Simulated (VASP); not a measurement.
# LaHg2 (P6/mmm) in VASP: relaxation of the atoms with r2SCAN

Aim: the relaxation of the atoms of LaHg2 with r2SCAN.

All numbers are computed with VASP 6.6.1; they aren't measurements. Logs are shortened: lines on timing, memory, paths and dates and some standing lists are left out, and cuts for length are marked.

### 1 The cell of the first run

It takes space group P6/mmm (No. 191, hexagonal). The conventional cell has a = 5.132 Å, b = 5.132 Å, c = 3.688 Å, α = 90.00°, β = 90.00°, γ = 120.00°. La (site symmetry 6/mmm) has 12 Hg at 3.49 Å and 2 La at 3.69 Å within 4.6 Å. Within 3.9 Å of Hg (site symmetry -6m2) lie 5 Hg at 2.96 to 3.69 Å and 6 La at 3.49 Å.

### 2 Relaxation of the atoms, r2SCAN

File POSCAR:

```
LaHg2
1.0
    5.1320410500      0.0000000000      0.0000000000
   -2.5660205200      4.4444779200      0.0000000000
    0.0000000000      0.0000000000      3.6881651400
La Hg
1 2
Direct
    0.0000000000      0.0000000000      0.0000000000
    0.3333333300      0.6666666700      0.5000000000
    0.6666666700      0.3333333300      0.5000000000
```

File INCAR.step1:

```
SYSTEM = LaHg2
PREC = Accurate
ENCUT = 520
ISMEAR = -1
SIGMA = 0.1
LREAL = .False.
LASPH = .True.
NELM = 100
GGA = PE
ALGO = Normal
EDIFF = 1E-4
LWAVE = .True.
LCHARG = .False.
KPAR = 4
```

File INCAR.step2:

```
SYSTEM = LaHg2
PREC = Accurate
ENCUT = 520
EDIFF = 1E-7
ISMEAR = -1
SIGMA = 0.1
LREAL = .False.
LASPH = .True.
NELM = 100
ALGO = Normal
ISIF = 2
LWAVE = .False.
LCHARG = .False.
METAGGA = R2SCAN
LMIXTAU = .True.
IBRION = 2
NSW = 50
EDIFFG = -0.01
ISTART = 1
KPAR = 4
```

File KPOINTS:

```
regular mesh
0
Gamma
  8 8 9
  0 0 0
```

Potentials or basis: VASP PAW PBE potentials, release 64 (La, Hg).

Launch:

```sh
cat potpaw_PBE.64/La/POTCAR potpaw_PBE.64/Hg/POTCAR > POTCAR
cp INCAR.step1 INCAR
mpirun -np 4 vasp_std > vasp.out
cp INCAR.step2 INCAR
mpirun -np 4 vasp_std > vasp.out
```

OUTCAR:

```text
SYSTEM = LaHg2
   PREC = Accurate
   ENCUT = 520
   EDIFF = 1E-7
   ISMEAR = -1
   LREAL = .False.
   LASPH = .True.
   NELM = 100
   ISIF = 2
   METAGGA = R2SCAN
   IBRION = 2
   NSW = 50
   EDIFFG = -0.01
   ISTART = 1

 ion  position               nearest neighbor table
   1  0.000  0.000  0.000-   2 3.49   3 3.49   2 3.49   3 3.49   2 3.49   2 3.49   3 3.49   3 3.49
                             3 3.49   3 3.49   2 3.49   2 3.49
   2  0.333  0.667  0.500-   3 2.96   3 2.96   3 2.96   1 3.49   1 3.49   1 3.49   1 3.49   1 3.49
                             1 3.49
   3  0.667  0.333  0.500-   2 2.96   2 2.96   2 2.96   1 3.49   1 3.49   1 3.49   1 3.49   1 3.49
                             1 3.49

  LATTYP: Found a hexagonal cell.
 ALAT       =     5.1320410500
 C/A-ratio  =     0.7186546452

  Lattice vectors:

 A1 = (   5.1320410500,   0.0000000000,   0.0000000000)
 A2 = (  -2.5660205200,   4.4444779200,   0.0000000000)
 A3 = (   0.0000000000,   0.0000000000,   3.6881651400)

Analysis of symmetry for initial positions (statically):
=====================================================================
 Subroutine PRICEL returns:
 Original cell was already a primitive cell.

 Routine SETGRP: Setting up the symmetry group for a
 hexagonal supercell.

 Subroutine GETGRP returns: Found 24 space group operations
 (whereof 24 operations were pure point group operations)
 out of a pool of 24 trial point group operations.

The static configuration has the point symmetry D_6h.

Analysis of symmetry for dynamics (positions and initial velocities):
=====================================================================
 Subroutine PRICEL returns:
 Original cell was already a primitive cell.

 Routine SETGRP: Setting up the symmetry group for a
 hexagonal supercell.

 Subroutine GETGRP returns: Found 24 space group operations
 (whereof 24 operations were pure point group operations)
 out of a pool of 24 trial point group operations.

The dynamic configuration has the point symmetry D_6h.

 Subroutine INISYM returns: Found 24 space group operations
 (whereof 24 operations are pure point group operations),
 and found     1 'primitive' translations

----------------------------------------------------------------------------------------

                                     Primitive cell

  volume of cell :      84.1243

  direct lattice vectors                    reciprocal lattice vectors
     5.132041050  0.000000000  0.000000000     0.194854248  0.112499152  0.000000000
    -2.566020520  4.444477920  0.000000000     0.000000000  0.224998305  0.000000000
     0.000000000  0.000000000  3.688165140     0.000000000  0.000000000  0.271137534

  length of vectors
     5.132041050  5.132041045  3.688165140     0.224998305  0.224998305  0.271137534

  position of ions in fractional coordinates (direct lattice)
     0.000000000  0.000000000  0.000000000
     0.333333330  0.666666670  0.500000000
     0.666666670  0.333333330  0.500000000

  ion indices of the primitive-cell ions
   primitive index   ion index
                 1           1
                 2           2
                 3           3

----------------------------------------------------------------------------------------

 KPOINTS: regular mesh

Automatic generation of k-mesh.
 Grid dimensions read from file:
 generate k-points for:    8    8    9

 Generating k-lattice:

  Cartesian coordinates                     Fractional coordinates (reciprocal lattice)
     0.024356781  0.014062394  0.000000000     0.125000000  0.000000000  0.000000000
     0.000000000  0.028124788  0.000000000     0.000000000  0.125000000  0.000000000
     0.000000000  0.000000000  0.030126393     0.000000000  0.000000000  0.111111111

  Length of vectors
     0.028124788  0.028124788  0.030126393

  Shift w.r.t. Gamma in fractional coordinates (k-lattice)
     0.000000000  0.000000000  0.000000000

 Subroutine IBZKPT returns following result:
 ===========================================

 Found     50 irreducible k-points:

 Following reciprocal coordinates:
            Coordinates               Weight
  0.000000  0.000000  0.000000      1.000000
  0.125000  0.000000  0.000000      6.000000
  0.250000  0.000000  0.000000      6.000000
  0.375000  0.000000  0.000000      6.000000
  0.500000  0.000000  0.000000      3.000000
  0.125000  0.125000  0.000000      6.000000
[... 16 lines left out ...]
  0.250000  0.000000  0.222222     12.000000
  0.375000  0.000000  0.222222     12.000000
 [... further k-points ...]
   k-points           NKPTS =     50   k-points in BZ     NKDIM =     50   number of bands    NBANDS=     21
   number of dos      NEDOS =    301   number of ions     NIONS =      3
   total plane-waves  NPLWV =  44800
   dimension x,y,z NGX =    40 NGY =   40 NGZ =   28
   dimension x,y,z NGXF=    80 NGYF=   80 NGZF=   56
   ions per type =               1   2
   NGX,Y,Z   is equivalent  to a cutoff of  12.96, 12.96, 12.62 a.u.
   NGXF,Y,Z  is equivalent  to a cutoff of  25.91, 25.91, 25.24 a.u.
 SYSTEM =  LaHg2
   PREC   = accura    normal or accurate (medium, high low for compatibility)
   ISTART =      1    job   : 0-new  1-cont  2-samecut
   ICHARG =      0    charge: 1-file 2-atom 10-const
   ISPIN  =      1    spin polarized calculation?
   LNONCOLLINEAR =      F non collinear calculations
   LSORBIT =      F    spin-orbit coupling
   LASPH  =      T    aspherical Exc in radial PAW
   ENCUT  =  520.0 eV  38.22 Ry    6.18 a.u.   9.54  9.54  6.86*2*pi/ulx,y,z
   NELM   =    100;   NELMIN=  2; NELMDL=  0     # of ELM steps
   EDIFF  = 0.1E-06   stopping-criterion for ELM
   LREAL  =      F    real-space projection
   EDIFFG = -.1E-01   stopping-criterion for IOM
   NSW    =     50    number of steps for IOM
   IBRION =      2    ionic relax: 0-MD 1-quasi-New 2-CG
   NFREE  =      1    steps in history (QN), initial steepest desc. (CG)
   ISIF   =      2    stress and relaxation
   ISYM   =      2    0-nonsym 1-usesym 2-fastsym
   POTIM  = 0.5000    time-step for ionic-motion
   TEBEG  =    0.0;   TEEND  =   0.0 temperature during run
   PSTRESS=    0.0 pullay stress
   NELECT =      35.0000    total number of electrons
   NUPDOWN=      -1.0000    fix difference up-down
   EMIN   =  10.00;   EMAX   =-10.00  energy-range for DOS
   EFERMI =   0.00;   METHOD = LEGACY
   ISMEAR =    -1;   SIGMA  =   0.10  broadening in eV -4-tet -1-fermi 0-gaus
   EFERMI_NEDOS =   21; number of points for ismear=-14 and -15
   IALGO  =     38    algorithm
   IMIX   =      4    mixing-type and parameters
     AMIX     =   0.40;   BMIX     =  1.00
     AMIX_MAG =   1.60;   BMIX_MAG =  1.00
  volume/ion in A,a.u.               =      28.04       189.23
  Fermi-wavevector in a.u.,A,eV,Ry     =   1.222148  2.309525 20.322281  1.493646
  Thomas-Fermi vector in A             =   2.357305
   LORBIT       =      0    0 simple, 1 ext, 2 COOP (PROOUT), +10 PAW based schemes
   METAGGA = R2SCAN    functional components
   LHFCALC =     F    Hartree Fock is set to
   AEXX    =    0.0000 exact exchange contribution
   IVDW    =     0    specifies the selected vdW correction
   LEPSILON=     F    determine dielectric tensor
   LRPA    =     F    only Hartree local field effects (RPA)
 conjugate gradient relaxation of ions
 non-spin polarized calculation
  energy-cutoff  :      520.00
  volume of cell :       84.12
 maximum number of plane-waves:      2300
 NGX is ok and might be reduce to    40
   NGX = 19   NGY = 19   NGZ = 13

 number of electron      35.0000004 magnetization

 Free energy of the ion-electron system (eV)
  ---------------------------------------------------
  ext. energy  EPLUGINS =         0.00000000
  ---------------------------------------------------
  free energy    TOTEN  =      -130.19135070 eV

  energy without entropy =     -130.11689535  energy(sigma->0) =     -130.15412302

 E-fermi :   5.3497     XC(G=0): -10.9581

 val. band max:        5.3231180000   @ k =   0.3750   0.2500   0.4444
 cond. band min:       5.3596295104   @ k =   0.2500   0.0000   0.1111
 fundamental gap:      0.0365115104
 Fermi energy:         5.3497032905

 k-point     1 :       0.0000    0.0000    0.0000
  band No.  band energies     occupation
      1     -29.2984      2.00000
      2     -12.5527      2.00000
      3     -12.5527      2.00000
      4     -12.1464      2.00000
      5      -3.2427      2.00000
      6      -2.5232      2.00000
[... 13 lines left out ...]
     20       6.8537      0.00000
     21       6.8537      0.00000

 k-point     2 :       0.1250    0.0000    0.0000
  band No.  band energies     occupation
      1     -29.2980      2.00000
      2     -12.5653      2.00000
      3     -12.5539      2.00000
      4     -12.1467      2.00000
      5      -3.1476      2.00000
      6      -2.5627      2.00000
[... 13 lines left out ...]
     20       6.8459      0.00000
     21       6.8479      0.00000

 k-point     3 :       0.2500    0.0000    0.0000
  band No.  band energies     occupation
      1     -29.2969      2.00000
      2     -12.5949      2.00000
      3     -12.5568      2.00000
      4     -12.1474      2.00000
      5      -2.9867      2.00000
      6      -2.7484      2.00000
[... 13 lines left out ...]
     20       6.8422      0.00000
     21       6.8722      0.00000

 k-point     4 :       0.3750    0.0000    0.0000
  band No.  band energies     occupation
      1     -29.2959      2.00000
      2     -12.6233      2.00000
      3     -12.5596      2.00000
      4     -12.1482      2.00000
      5      -3.0182      2.00000
      6      -2.8168      2.00000
[... 13 lines left out ...]
     20       6.8737      0.00000
     21       6.9968      0.00000

 k-point     5 :       0.5000    0.0000    0.0000
  band No.  band energies     occupation
      1     -29.2954      2.00000
      2     -12.6348      2.00000
      3     -12.5608      2.00000
      4     -12.1485      2.00000
      5      -3.0744      2.00000
      6      -2.8517      2.00000
[... 13 lines left out ...]
     20       6.9281      0.00000
     21       7.0460      0.00000

 k-point     6 :       0.1250    0.1250    0.0000
  band No.  band energies     occupation
      1     -29.2972      2.00000
      2     -12.5848      2.00000
      3     -12.5574      2.00000
      4     -12.1472      2.00000
      5      -3.0205      2.00000
      6      -2.7266      2.00000
[... 13 lines left out ...]
     20       6.8400      0.00000
     21       6.8533      0.00000

 k-point     7 :       0.2500    0.1250    0.0000
  band No.  band energies     occupation
      1     -29.2962      2.00000
      2     -12.6101      2.00000
      3     -12.5637      2.00000
      4     -12.1480      2.00000
      5      -2.9869      2.00000
      6      -2.8100      2.00000
[... 13 lines left out ...]
     20       6.8653      0.00000
     21       6.9707      0.00000
[... 291 lines left out ...]
      1     -29.2860      2.00000
      2     -12.5998      2.00000
      3     -12.5754      2.00000
      4     -12.2554      2.00000
      5      -3.1180      2.00000
      6      -2.7977      2.00000
[... 13 lines left out ...]
     20       6.6821      0.00000
     21       7.0738      0.00000

 k-point    21 :       0.0000    0.0000    0.2222
  band No.  band energies     occupation
      1     -29.2653      2.00000
      2     -12.5298      2.00000
      3     -12.5062      2.00000
      4     -12.5062      2.00000
      5      -3.0507      2.00000
      6      -2.5331      2.00000
[... 13 lines left out ...]
     20       6.5568      0.00001
     21       6.6644      0.00000

 k-point    22 :       0.1250    0.0000    0.2222
  band No.  band energies     occupation
      1     -29.2649      2.00000
      2     -12.5310      2.00000
      3     -12.5131      2.00000
      4     -12.5081      2.00000
      5      -3.0313      2.00000
      6      -2.5984      2.00000
[... 13 lines left out ...]
     20       6.4931      0.00002
     21       6.6989      0.00000

 k-point    23 :       0.2500    0.0000    0.2222
  band No.  band energies     occupation
      1     -29.2641      2.00000
      2     -12.5451      2.00000
      3     -12.5183      2.00000
      4     -12.5126      2.00000
      5      -3.0045      2.00000
      6      -2.7373      2.00000
[... 13 lines left out ...]
     20       6.8018      0.00000
     21       6.8410      0.00000

 k-point    24 :       0.3750    0.0000    0.2222
  band No.  band energies     occupation
      1     -29.2632      2.00000
      2     -12.5655      2.00000
      3     -12.5172      2.00000
      4     -12.5167      2.00000
      5      -3.0114      2.00000
      6      -2.8323      2.00000
[... 13 lines left out ...]
     20       6.8915      0.00000
     21       6.9311      0.00000

 [... further k-points ...]
[... 5 lines left out ...]
  --------------------------------------------------------------------------------------
  -------------------------------------------------------------------------------------
  Total       -1.8183177     -1.8183177     -1.0900353     -0.0000000     -0.0000000      0.0000000
  in kB      -34.6305275    -34.6305275    -20.7601229     -0.0000000     -0.0000000      0.0000000
  external PRESSURE =     -30.0070593 kB  Pullay stress =       0.0000000 kB

 VOLUME and BASIS-vectors are now :
 -----------------------------------------------------------------------------
  energy-cutoff  :      520.00
  volume of cell :       84.12
      direct lattice vectors                 reciprocal lattice vectors
     5.132041050  0.000000000  0.000000000     0.194854248  0.112499152  0.000000000
    -2.566020520  4.444477920  0.000000000     0.000000000  0.224998305  0.000000000
     0.000000000  0.000000000  3.688165140     0.000000000  0.000000000  0.271137534

 POSITION                                       TOTAL-FORCE (eV/Angst)
 -----------------------------------------------------------------------------------
      0.00000      0.00000      0.00000         0.000000     -0.000000      0.000000
     -0.00000      2.96299      1.84408         0.000000      0.000000     -0.000000
      2.56602      1.48149      1.84408        -0.000000      0.000000      0.000000
 -----------------------------------------------------------------------------------
    total drift:                               -0.000000     -0.000000     -0.000000

  FREE ENERGIE OF THE ION-ELECTRON SYSTEM (eV)
  ---------------------------------------------------
  free  energy   TOTEN  =      -130.1913506956 eV

  energy  without entropy=     -130.1168953513  energy(sigma->0) =     -130.15412302

 reached required accuracy - stopping structural energy minimisation
```

It took 1.8 min on 4 MPI ranks of Intel Xeon Platinum 8375C at 2.90GHz (Ice Lake), shared host; peak memory 0.28 GiB.

What came out:

```yaml
Free_energy: -130.1914 eV
Pressure_after_relaxing: -3.0 GPa
Band_gap_on_the_k_mesh: zero (an odd number of electrons rules out a gap without spin polarisation)
```

Stress tensor (GPa, compression positive):
```
-3.46  0.00  0.00
 0.00 -3.46  0.00
 0.00  0.00 -2.08
```

Final structure:
```yaml
crystal:
  lattice:
    - [5.13204, 0.00000, 0.00000]
    - [-2.56602, 4.44448, 0.00000]
    - [0.00000, 0.00000, 3.68817]
  atoms:
    - { symbol: La, position: [0.00000, 0.00000, 0.00000] }
    - { symbol: Hg, position: [0.33333, 0.66667, 0.50000] }
    - { symbol: Hg, position: [0.66667, 0.33333, 0.50000] }
```

Caveat: the relaxation stopped at its first step, so nothing moved; the PAW data sets were made with another functional, which shifts forces and pressure a little; spin-orbit coupling is left out, which moves the levels of the heavy elements.
